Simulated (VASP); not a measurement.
# C, cohesive energy: which settings are enough?

C, P6_3/mmc (no. 194), 4 atoms in the cell. PBE; PAW potentials C (PBE set). VASP 6.6.1.

Wanted: cohesive energy within 0.01 eV/atom.

Starting geometry: cell relaxed first with the same functional.

The series start from Cutoff ENCUT (eV): 525; box of the atom (Å): 12; SIGMA of the atom: 0.002; k spacing (1/Å): 0.2; SIGMA of the crystal: 0.1; PREC: Accurate; LASPH: .TRUE.. Each series keeps the choices made before it, and each single choice may use up half of a tolerance. Times cover all steps of a run.

## Cutoff ENCUT (eV)

| Cutoff ENCUT (eV) | Cohesive energy (eV/atom) | Time (s) |
|---|---|---|
| 400 | 7.689 | 115 |
| 460 | 7.684 | 28 |
| 525 | 7.682 | 66 |
| 725 (reference) | 7.688 | 159 |

Chosen: 725; the next looser run is off by more than half of the tolerance, so convergence isn't shown beyond this value.

## Box of the atom (Å)

| Box of the atom (Å) | Cohesive energy (eV/atom) | Time (s) |
|---|---|---|
| 8 | 7.689 | 22 |
| 10 | 7.688 | 60 |
| 12 | 7.688 | 159 |
| 15 (reference) | 7.688 | 121 |

Chosen: 8, the loosest value from which every tighter one stays within half of the tolerance.

## SIGMA of the atom

| SIGMA of the atom | Cohesive energy (eV/atom) | Time (s) |
|---|---|---|
| 0.1 | 7.689 | 71 |
| 0.05 | 7.689 | 60 |
| 0.01 | 7.689 | 60 |
| 0.002 (reference) | 7.689 | 22 |

Chosen: 0.1.

Taking the looser value saves no time here.

## k spacing (1/Å)

| k spacing (1/Å) | Cohesive energy (eV/atom) | Time (s) |
|---|---|---|
| 0.4 | 7.689 | 68 |
| 0.3 | 7.689 | 69 |
| 0.2 | 7.689 | 71 |
| 0.11 (reference) | 7.689 | 86 |

Chosen: 0.4.

## SIGMA of the crystal

| SIGMA of the crystal | Cohesive energy (eV/atom) | Time (s) |
|---|---|---|
| 0.4 | 7.689 | 67 |
| 0.2 | 7.689 | 68 |
| 0.1 | 7.689 | 68 |
| 0.05 (reference) | 7.689 | 67 |

Chosen: 0.4.

## PREC

| PREC | Cohesive energy (eV/atom) | Time (s) |
|---|---|---|
| Accurate | 7.689 | 67 |
| Normal | 7.689 | 29 |

Chosen: Normal, the fastest of those that stay within half of the tolerance.

## LASPH

| LASPH | Cohesive energy (eV/atom) | Time (s) |
|---|---|---|
| .TRUE. | 7.689 | 29 |
| .FALSE. | 7.705 | 31 |

Chosen: .TRUE.; no other choice that stays within half of the tolerance saves 30 % of the time.

## All choices together

| Input | Cohesive energy (eV/atom) | Time (s) |
|---|---|---|
| program defaults with spin kept, atom in an 8 A box (naive) | 7.780 | 2.3 |
| chosen settings | 7.689 | 29 |
| reference settings throughout | 7.688 | 138 |

The chosen settings stay within the tolerance of the reference run, but the reference itself isn't shown to be converged in: Cutoff ENCUT (eV).

## The input

INCAR.step1:
```
SYSTEM = C
  PREC = Normal
  ENCUT = 725
  EDIFF = 1E-6
  ISMEAR = 0
  SIGMA = 0.1
  LREAL = .FALSE.
  LASPH = .TRUE.
  ALGO = All
  NELM = 300
  LWAVE = .FALSE.
  LCHARG = .FALSE.
  GGA = PE
  ISYM = 0
  ISPIN = 2
  MAGMOM = 2
  ISEARCH = 1
  LMAXMIX = 4
  NBANDS = 8
```

INCAR.step2:
```
SYSTEM = C
  PREC = Normal
  ENCUT = 725
  EDIFF = 1E-6
  ISMEAR = 1
  SIGMA = 0.4
  LREAL = .FALSE.
  LASPH = .TRUE.
  ALGO = Normal
  NELM = 120
  LWAVE = .FALSE.
  LCHARG = .FALSE.
  GGA = PE
  KPAR = 4
```

KPOINTS.step1:
```
Automatic mesh
0
Gamma
  1 1 1
  0 0 0
```

KPOINTS.step2:
```
Automatic mesh
0
Gamma
  8 8 4
  0 0 0
```

POSCAR.step1:
```
C
1.0
    8.0000000000      0.0000000000      0.0000000000
    0.0000000000      8.4000000000      0.0000000000
    0.0000000000      0.0000000000      8.8000000000
C
1
Direct
    0.5000000000      0.5000000000      0.5000000000
```

POSCAR.step2:
```
C
1.0
    2.5115801959      0.0000000000      0.0000000000
   -1.2557900980      2.1750922533      0.0000000000
    0.0000000000      0.0000000000      4.1801610525
C
4
Direct
    0.6666666667      0.3333333333      0.9375000000
    0.3333333333      0.6666666667      0.4375000000
    0.6666666667      0.3333333333      0.5629968484
    0.3333333333      0.6666666667      0.0629968484
```

Commands (each step's output is kept before the next begins):
```
cat potpaw_PBE.64/C/POTCAR > POTCAR
cp INCAR.step1 INCAR
cp KPOINTS.step1 KPOINTS
cp POSCAR.step1 POSCAR
mpirun -np 4 vasp_gam > vasp.out
rm WAVECAR CHG
cp INCAR.step2 INCAR
cp KPOINTS.step2 KPOINTS
cp POSCAR.step2 POSCAR
mpirun -np 4 vasp_std > vasp.out
```

Limits: Cutoff errors partly cancel between the atoms and the whole.

The chosen input took VASP 6.6.1 29 s on 4 cores (AMD EPYC 9R45 (Zen 5)), a shared host.

## An input that fails: box of the atom far too small (3.5 A)

It runs to its end, but against the unchanged starting input it is off by 0.279 eV/atom in the cohesive energy.

Box of the free atom (Å): 12 becomes 3.5.

Changes against the starting input:
```
(POSCAR.step1)
-   12.0000000000      0.0000000000      0.0000000000
-    0.0000000000     12.4000000000      0.0000000000
-    0.0000000000      0.0000000000     12.8000000000
+    3.5000000000      0.0000000000      0.0000000000
+    0.0000000000      3.9000000000      0.0000000000
+    0.0000000000      0.0000000000      4.3000000000
```
